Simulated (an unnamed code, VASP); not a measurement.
# Cross-check of CuF2 (CuF2 monolayer) between VASP and the unnamed code, part 2 of 2

Aim: how closely do two programs agree when they are given the same cell, functional and k mesh? The cell is taken from a series of runs on this material, whose earlier steps may have relaxed, scaled, displaced or heated it; both programs get it as it stands.

VASP 6.6.1 and the unnamed code.

So far: The structure; the unnamed code: single point, r2SCAN, DFT+U.

## 3. VASP: single point, r2SCAN, DFT+U

Level of this step: r2SCAN, DFT+U (Cu d 3.9 eV), spin-polarised from a ferrimagnetic start; plane waves and PAW (Cu, F) (VASP).

The same cell, functional, mesh and smearing now go to VASP, with its own data sets.

Lines of VASP's logs that name or quote its potential files are left out.

INCAR reads:

```
SYSTEM = CuF2
PREC = Accurate
ENCUT = 580
EDIFF = 1E-06
NELM = 200
ISMEAR = -1
SIGMA = 0.03
LREAL = .FALSE.
ALGO = Normal
METAGGA = R2SCAN
LASPH = .TRUE.
NBANDS = 52
ISPIN = 2
MAGMOM = 0.81 0.81 -0.8 0.08 0.08 -0.08 0.07 0 0
LDAU = .TRUE.
LDAUTYPE = 2
LDAUL = 2 -1
LDAUU = 3.9 0
LDAUJ = 0 0
LDAUPRINT = 1
LMAXMIX = 4
LORBIT = 11
LWAVE = .FALSE.
LCHARG = .FALSE.
ISIF = 2
GGA_COMPAT = .FALSE.
LMIXTAU = .TRUE.
KPAR = 2
```

POSCAR reads:

```
CuF2
1.0
    3.9567658800      0.0000000000      0.0000000000
    0.0000000000     11.1983940000      0.0000000000
    0.0000000000      0.0000000000     15.0000000000
Cu F
3 6
Direct
    0.0000000000      0.0000000000      0.5000000000
    0.0000000000      0.3333333333      0.5000000000
    0.0000000000      0.6666666667      0.5000000000
    0.5000000000      0.0000000000      0.5000000000
    0.5000000000      0.3333333333      0.5000000000
    0.5000000000      0.6666666667      0.5000000000
    0.0000000000      0.1666666667      0.5000000000
    0.0000000000      0.5000000000      0.5000000000
    0.0000000000      0.8333333333      0.5000000000
```

KPOINTS reads:

```
Automatic mesh
0
Gamma
7 3 1
0 0 0
```

The projector-augmented-wave data sets are Cu and F (PBE family, release 64).

Started as:

```sh
$ mpirun -np 2 vasp_std
```

Numbers of over 12 decimals in the logs are rounded to 6 here.

The program printed:

```text
[banner, memory and clock lines left out]
running    2 mpi-ranks, on    1 nodes
 distrk:  each k-point on    1 cores,    2 groups
 distr:  one band on    1 cores,    1 groups

 POSCAR found type information on POSCAR CuF
 POSCAR found :  2 types and       9 ions
|                                                                             |
|               ----> ADVICE to this user running VASP <----                  |
|                                                                             |
|     You enforced a specific xc type in the INCAR file but a different       |
|     [... a line on the potential file left out ...]
|     I HOPE YOU KNOW WHAT YOU ARE DOING!                                     |
|                                                                             |

 LDA part: xc-table for (None), standard interpolation
 POSCAR, INCAR and KPOINTS ok, starting setup
 FFT: planning ... GRIDC
 FFT: planning ... GRID_SOFT
 FFT: planning ... GRID
 WAVECAR not read
 entering main loop
       N       E                     dE             d eps       ncg     rms          rms(c)
DAV:   1     0.831923940916E+03    0.83192E+03   -0.29424E+04  1664   0.126E+03
DAV:   2     0.104088408560E+03   -0.72784E+03   -0.65268E+03  2024   0.320E+02
DAV:   3    -0.773306130751E+02   -0.18142E+03   -0.17809E+03  2300   0.187E+02
DAV:   4    -0.882066129833E+02   -0.10876E+02   -0.10848E+02  2356   0.634E+01
DAV:   5    -0.883277119229E+02   -0.12110E+00   -0.12105E+00  2388   0.785E+00    0.185E+01
DAV:   6    -0.724190730526E+02    0.15909E+02   -0.57367E+01  2604   0.109E+02    0.654E+00
DAV:   7    -0.653388623061E+02    0.70802E+01   -0.82327E+00  2588   0.285E+01    0.490E+00
DAV:   8    -0.689278130271E+02   -0.35890E+01   -0.16907E+00  2328   0.269E+01    0.282E+00
DAV:   9    -0.639915223304E+02    0.49363E+01   -0.13309E+00  2380   0.188E+01    0.153E+00
DAV:  10    -0.643490367139E+02   -0.35751E+00   -0.45567E-01  2296   0.646E+00    0.566E-01
DAV:  11    -0.638803658470E+02    0.46867E+00   -0.96399E-02  1888   0.231E+00    0.248E-01
DAV:  12    -0.634611424868E+02    0.41922E+00   -0.80877E-02  2016   0.244E+00    0.160E-01
DAV:  13    -0.632164543561E+02    0.24469E+00   -0.32442E-02  1816   0.141E+00    0.114E-01
DAV:  14    -0.629967969473E+02    0.21966E+00   -0.14158E-01  1740   0.266E+00    0.158E-01
[...]
DAV:  28    -0.629671588082E+02   -0.12819E-02   -0.28768E-04  1672   0.136E-01    0.460E-03
DAV:  29    -0.629686109873E+02   -0.14522E-02   -0.31217E-04  1672   0.126E-01    0.332E-03
DAV:  30    -0.629691096183E+02   -0.49863E-03   -0.70250E-05  1784   0.625E-02    0.268E-03
DAV:  31    -0.629691179682E+02   -0.83499E-05   -0.14368E-05  1584   0.309E-02    0.164E-03
DAV:  32    -0.629691168214E+02    0.11468E-05   -0.66396E-06  1604   0.219E-02    0.981E-04
DAV:  33    -0.629691504434E+02   -0.33622E-04   -0.11796E-05  1576   0.288E-02    0.105E-03
DAV:  34    -0.629692248483E+02   -0.74405E-04   -0.17144E-05  1604   0.356E-02    0.385E-04
DAV:  35    -0.629692241899E+02    0.65835E-06   -0.68892E-06  1544   0.225E-02
   1 F= -.62969224E+02 E0= -.62969224E+02  d E =-.165895E-11  mag=     1.0000
```

Hardware: 2 MPI ranks of Intel Xeon Platinum 8488C (Sapphire Rapids), shared host.

From OUTCAR (step 3):

```text
ion  position               nearest neighbor table
   1  0.000  0.000  0.500-   7 1.87   9 1.87   4 1.98   4 1.98
   2  0.000  0.333  0.500-   7 1.87   8 1.87   5 1.98   5 1.98
   3  0.000  0.667  0.500-   9 1.87   8 1.87   6 1.98   6 1.98
   4  0.500  0.000  0.500-   1 1.98   1 1.98
   5  0.500  0.333  0.500-   2 1.98   2 1.98
   6  0.500  0.667  0.500-   3 1.98   3 1.98
   7  0.000  0.167  0.500-   2 1.87   1 1.87
   8  0.000  0.500  0.500-   2 1.87   3 1.87
   9  0.000  0.833  0.500-   3 1.87   1 1.87

  LATTYP: Found a simple orthorhombic cell.
 ALAT       =     3.9567658800
 B/A-ratio  =     2.8301886792
 C/A-ratio  =     3.7909748656

 Subroutine GETGRP returns: Found  8 space group operations
 (whereof  8 operations were pure point group operations)

The static configuration has the point symmetry D_2h.

 Found      8 irreducible k-points:

   k-points           NKPTS =      8   k-points in BZ     NKDIM =      8   number of bands    NBANDS=     52

   dimension x,y,z NGX =    32 NGY =   90 NGZ =  120
   dimension x,y,z NGXF=    64 NGYF=  180 NGZF=  240

   ENCUT  =  580.0 eV  42.63 Ry    6.53 a.u.   7.77 21.99 29.46*2*pi/ulx,y,z

   NELECT =      75.0000    total number of electrons

 k-points in reciprocal lattice and weights: Automatic mesh
   0.00000000  0.00000000  0.00000000       0.048
   0.14285714  0.00000000  0.00000000       0.095
   0.28571429  0.00000000  0.00000000       0.095
   0.42857143  0.00000000  0.00000000       0.095
   0.00000000  0.33333333  0.00000000       0.095
   0.14285714  0.33333333  0.00000000       0.190
   0.28571429  0.33333333  0.00000000       0.190
   0.42857143  0.33333333  0.00000000       0.190

atom =   1  type =  1  l = 2

 onsite density matrix

spin component  1

  0.9863  0.0000  0.0000  0.0000  0.0000
  0.0000  0.9814  0.0000  0.0000  0.0000
  0.0000  0.0000  0.9692  0.0000  0.0018
  0.0000  0.0000  0.0000  0.9786  0.0000
  0.0000  0.0000  0.0018  0.0000  1.0235

spin component  2

  0.9862  0.0000  0.0000  0.0000  0.0000
  0.0000  0.9802  0.0000  0.0000  0.0000
  0.0000  0.0000  0.9605  0.0000 -0.0334
  0.0000  0.0000  0.0000  0.9772  0.0000
  0.0000  0.0000 -0.0334  0.0000  0.1917

 occupancies and eigenvectors

  o =  0.1903  v =  0.0000  0.0000  0.0000  0.0000  0.0000  0.0000  0.0000 -0.0433 -0.0000 -0.9991      0.0000  0.0000  0.0000  0.0000  0.0000  0.0000  0.0000  0.0000  0.0000  0.0000
  o =  0.9619  v =  0.0000  0.0000  0.0000  0.0000  0.0000  0.0000  0.0000  0.9991 -0.0000 -0.0433      0.0000  0.0000  0.0000  0.0000  0.0000  0.0000  0.0000  0.0000  0.0000  0.0000
  o =  0.9691  v =  0.0000  0.0000  0.9995 -0.0000 -0.0323  0.0000  0.0000  0.0000  0.0000  0.0000      0.0000  0.0000  0.0000  0.0000  0.0000  0.0000  0.0000  0.0000  0.0000  0.0000
  o =  0.9772  v =  0.0000  0.0000  0.0000  0.0000  0.0000  0.0000  0.0000  0.0000  1.0000 -0.0000      0.0000  0.0000  0.0000  0.0000  0.0000  0.0000  0.0000  0.0000  0.0000  0.0000
  o =  0.9786  v =  0.0000  0.0000  0.0000  1.0000  0.0000  0.0000  0.0000  0.0000  0.0000  0.0000      0.0000  0.0000  0.0000  0.0000  0.0000  0.0000  0.0000  0.0000  0.0000  0.0000
  o =  0.9802  v =  0.0000  0.0000  0.0000  0.0000  0.0000  0.0000  1.0000  0.0000  0.0000  0.0000      0.0000  0.0000  0.0000  0.0000  0.0000  0.0000  0.0000  0.0000  0.0000  0.0000
  o =  0.9814  v =  0.0000  1.0000  0.0000  0.0000  0.0000  0.0000  0.0000  0.0000  0.0000  0.0000      0.0000  0.0000  0.0000  0.0000  0.0000  0.0000  0.0000  0.0000  0.0000  0.0000
  o =  0.9862  v =  0.0000  0.0000  0.0000  0.0000  0.0000  1.0000  0.0000  0.0000  0.0000  0.0000      0.0000  0.0000  0.0000  0.0000  0.0000  0.0000  0.0000  0.0000  0.0000  0.0000
  o =  0.9863  v =  1.0000  0.0000  0.0000  0.0000  0.0000  0.0000  0.0000  0.0000  0.0000  0.0000      0.0000  0.0000  0.0000  0.0000  0.0000  0.0000  0.0000  0.0000  0.0000  0.0000
  o =  1.0236  v =  0.0000  0.0000  0.0323 -0.0000  0.9995  0.0000  0.0000  0.0000  0.0000  0.0000      0.0000  0.0000  0.0000  0.0000  0.0000  0.0000  0.0000  0.0000  0.0000  0.0000

atom =   2  type =  1  l = 2

 onsite density matrix

spin component  1

spin component  2

 occupancies and eigenvectors

  o =  0.1903  v =  0.0000  0.0000  0.0000  0.0000  0.0000  0.0000  0.0000 -0.0433  0.0000 -0.9991      0.0000  0.0000  0.0000  0.0000  0.0000  0.0000  0.0000  0.0000  0.0000  0.0000
  o =  0.9619  v =  0.0000  0.0000  0.0000  0.0000  0.0000  0.0000  0.0000 -0.9991  0.0000  0.0433      0.0000  0.0000  0.0000  0.0000  0.0000  0.0000  0.0000  0.0000  0.0000  0.0000
[...]
o =  0.9785  v =  0.0000  0.0000  0.0000  0.0000  0.0000  0.0000  0.0000  0.0000 -1.0000  0.0000      0.0000  0.0000  0.0000  0.0000  0.0000  0.0000  0.0000  0.0000  0.0000  0.0000
  o =  0.9801  v =  0.0000  1.0000  0.0000  0.0000  0.0000  0.0000  0.0000  0.0000  0.0000  0.0000      0.0000  0.0000  0.0000  0.0000  0.0000  0.0000  0.0000  0.0000  0.0000  0.0000
  o =  0.9814  v =  0.0000  0.0000  0.0000  0.0000  0.0000  0.0000  1.0000  0.0000  0.0000  0.0000      0.0000  0.0000  0.0000  0.0000  0.0000  0.0000  0.0000  0.0000  0.0000  0.0000
  o =  0.9861  v =  1.0000  0.0000  0.0000  0.0000  0.0000  0.0000  0.0000  0.0000  0.0000  0.0000      0.0000  0.0000  0.0000  0.0000  0.0000  0.0000  0.0000  0.0000  0.0000  0.0000
  o =  0.9863  v =  0.0000  0.0000  0.0000  0.0000  0.0000  1.0000  0.0000  0.0000  0.0000  0.0000      0.0000  0.0000  0.0000  0.0000  0.0000  0.0000  0.0000  0.0000  0.0000  0.0000
  o =  1.0213  v =  0.0000  0.0000  0.0000  0.0000  0.0000  0.0000  0.0000 -0.0284  0.0000 -0.9996      0.0000  0.0000  0.0000  0.0000  0.0000  0.0000  0.0000  0.0000  0.0000  0.0000

 average (electrostatic) potential at core
       1 -82.0292       2 -82.0292       3 -82.0183       4 -87.0154       5 -87.0154
       6 -87.0434       7 -87.7008       8 -87.7767       9 -87.7767

 E-fermi :  -5.8694

 spin component 1
 k-point     1 :       0.0000    0.0000    0.0000
  band No.  band energies     occupation
    ...
     34      -7.6425      1.00000
     35      -7.6063      1.00000
     36      -7.5983      1.00000
     37      -7.5481      1.00000
     38      -7.3538      1.00000
     39      -3.8500      0.00000
     40      -1.1332      0.00000
     41       0.5404      0.00000
     42       0.6854      0.00000
     43       0.9248      0.00000
    ...

 k-point     2 :       0.1429    0.0000    0.0000
  band No.  band energies     occupation
    ...
     34      -7.5673      1.00000
     35      -7.5336      1.00000
     36      -7.4637      1.00000
     37      -7.3532      1.00000
     38      -7.3076      1.00000
     39      -3.5563      0.00000
     40      -0.8172      0.00000
     41       0.7536      0.00000
     42       0.8744      0.00000
     43       1.0763      0.00000
    ...

 k-point     3 :       0.2857    0.0000    0.0000
  band No.  band energies     occupation
    ...
     34      -7.4170      1.00000
     35      -7.3275      1.00000
     36      -7.2404      1.00000
     37      -7.2291      1.00000
     38      -6.9282      1.00000
     39      -3.0061      0.00000
     40       0.0200      0.00000
     41       1.3743      0.00000
     42       1.4545      0.00000
     43       1.5085      0.00000
    ...

 k-point     4 :       0.4286    0.0000    0.0000
  band No.  band energies     occupation
    ...
     34      -7.1859      1.00000
     35      -7.1309      1.00000
     36      -7.0727      1.00000
     37      -7.0593      1.00000
     38      -6.6073      1.00000
     39      -2.6487      0.00000
     40       1.0159      0.00000
     41       2.0808      0.00000
     42       2.2239      0.00000
     43       2.3005      0.00000
    ...

 k-point     5 :       0.0000    0.3333    0.0000
  band No.  band energies     occupation
    ...
     34      -7.6796      1.00000
     35      -7.5599      1.00000
     36      -7.5492      1.00000
     37      -7.5040      1.00000
     38      -7.4065      1.00000
     39      -3.8464      0.00000
     40      -0.9043      0.00000
     41      -0.2691      0.00000
     42       1.0286      0.00000
     43       1.3319      0.00000
    ...

 k-point     6 :       0.1429    0.3333    0.0000
  band No.  band energies     occupation
    ...
     34      -7.5844      1.00000
     35      -7.4990      1.00000
     36      -7.4374      1.00000
     37      -7.3723      1.00000
     38      -7.3118      1.00000
     39      -3.5532      0.00000
     40      -0.6119      0.00000
     41      -0.0273      0.00000
     42       1.1770      0.00000
     43       1.4698      0.00000
    ...

  Total      -13.5084805     -3.2691990     -0.2739130      0.0000000      0.0000000      0.0000000
  in kB      -32.5633987     -7.8806962     -0.6602917      0.0000000      0.0000000      0.0000000
  external PRESSURE =     -13.7014622 kB  Pullay stress =       0.0000000 kB

  energy-cutoff  :      580.00
  volume of cell :      664.64
      direct lattice vectors                 reciprocal lattice vectors
     3.956765880  0.000000000  0.000000000     0.252731658  0.000000000  0.000000000
     0.000000000 11.198394000  0.000000000     0.000000000  0.089298519  0.000000000
     0.000000000  0.000000000 15.000000000     0.000000000  0.000000000  0.066666667

 POSITION                                       TOTAL-FORCE (eV/Angst)
 -----------------------------------------------------------------------------------
      0.00000      0.00000      7.50000         0.000000     -0.045949      0.000000
      0.00000      3.73280      7.50000         0.000000      0.045949      0.000000
      0.00000      7.46560      7.50000         0.000000      0.000000      0.000000
      1.97838      0.00000      7.50000         0.000000     -0.016145      0.000000
      1.97838      3.73280      7.50000         0.000000      0.016145      0.000000
      1.97838      7.46560      7.50000         0.000000      0.000000      0.000000
      0.00000      1.86640      7.50000         0.000000      0.000000      0.000000
      0.00000      5.59920      7.50000         0.000000     -0.013913      0.000000
      0.00000      9.33199      7.50000         0.000000      0.013913      0.000000
 -----------------------------------------------------------------------------------
    total drift:                                0.000000     -0.000002     -0.000000

  FREE ENERGIE OF THE ION-ELECTRON SYSTEM (eV)
  ---------------------------------------------------
  free  energy   TOTEN  =       -62.9692241899 eV

  energy  without entropy=      -62.9692241899  energy(sigma->0) =      -62.96922419

 total charge
# of ion       s       p       d       tot
------------------------------------------
    1        0.290   0.313   9.017   9.620
    2        0.290   0.313   9.017   9.620
    3        0.289   0.312   9.022   9.623
    4        1.729   4.371   0.000   6.100
    5        1.729   4.371   0.000   6.100
    6        1.729   4.370   0.000   6.099
    7        1.729   4.406   0.000   6.134
    8        1.730   4.401   0.000   6.131
    9        1.730   4.401   0.000   6.131
--------------------------------------------------
tot         11.242  27.258  27.057  65.557

 magnetization (x)
# of ion       s       p       d       tot
------------------------------------------
    1        0.003   0.004   0.843   0.850
    2        0.003   0.004   0.843   0.850
    3        0.002   0.000  -0.834  -0.832
    4        0.005   0.069   0.000   0.074
    5        0.005   0.069   0.000   0.074
    6       -0.004  -0.067   0.000  -0.071
    7        0.005   0.057   0.000   0.062
    8        0.000   0.001   0.000   0.001
    9        0.000   0.001   0.000   0.001
--------------------------------------------------
tot          0.017   0.138   0.852   1.007

[... 6 further parts left out ...]
```

## 4. Comparison

Known differences besides the potentials themselves: VASP starts from the moments at which the unnamed code ended; U acts on the PAW sphere in VASP and on atomic orbitals in the unnamed code, so only states and trends compare; VASP keeps PBE cores, the unnamed code makes them for the functional; the data sets hold 99 valence electrons in the unnamed code (on its default PAW (the set named soft_2) files) and 75 in VASP; the cutoff is 500 eV in the unnamed code and 580 eV in VASP; site moments are counted in spheres of each program's own size. Total energies have different zeros and are not compared.

Compared:

```tsv
quantity	unnamed code	VASP	difference
gap on the k mesh (eV)	2.249	2.615	-0.366
total moment (μB)	1.00	1.00	0.00
moment on Cu1 (μB)	0.81	0.85	-0.04
moment on Cu2 (μB)	0.81	0.85	-0.04
moment on Cu3 (μB)	-0.80	-0.83	+0.03
moment on F4 (μB)	0.08	0.07	+0.01
moment on F5 (μB)	0.08	0.07	+0.01
moment on F6 (μB)	-0.08	-0.07	-0.01
moment on F7 (μB)	0.07	0.06	+0.01
```

A gap on the mesh is an upper bound, since the band edges may lie between its points. Where the cell holds vacuum, a pressure given here is an average over it and none of the material.

## 5. Further runs

Further runs change the set-up of one program: the unnamed code's method, potentials or start, or VASP's data sets, cutoff or form of LDA. The table gives the unnamed code less VASP for each quantity, since a change that brings one quantity closer may part another.

```tsv
run	gap on the k mesh (eV)	total moment (μB)
as above	-0.37	0
VASP with the data sets Cu_sv_GW and F and a cutoff of 670 eV	-0.66	0
```

## 6. Summary of results

| Property | Result |
| --- | --- |
| difference in gap on the k mesh (single point, r2SCAN, DFT+U) | -0.37 eV |

The difference in gap on the k mesh is -0.37 eV (single point, r2SCAN, DFT+U). The data sets hold unlike numbers of valence electrons (99 in the unnamed code and 75 in VASP), so part of the differences may come from the potentials. Single point, r2SCAN, DFT+U, VASP with the data sets Cu_sv_GW and F and a cutoff of 670 eV: the difference in gap on the k mesh goes from -0.37 to -0.66 eV. How closely two codes agree says nothing of how well the functional describes the real material.

[Lines on the potential files, build, host, timing and source positions are cut from VASP's logs without a mark.]

[Logs are printed without paths, hosts, clocks, repeated set-up lines and the standing remarks that a program may print on its own settings, such as how far it seeks lower states.]

[Hosts, paths, dates, database ids (printed as entryN), source tags and the programs' standing remarks are cut or masked in the printed files.]

[VASP runs that did not converge can be left out without a line of their own.]
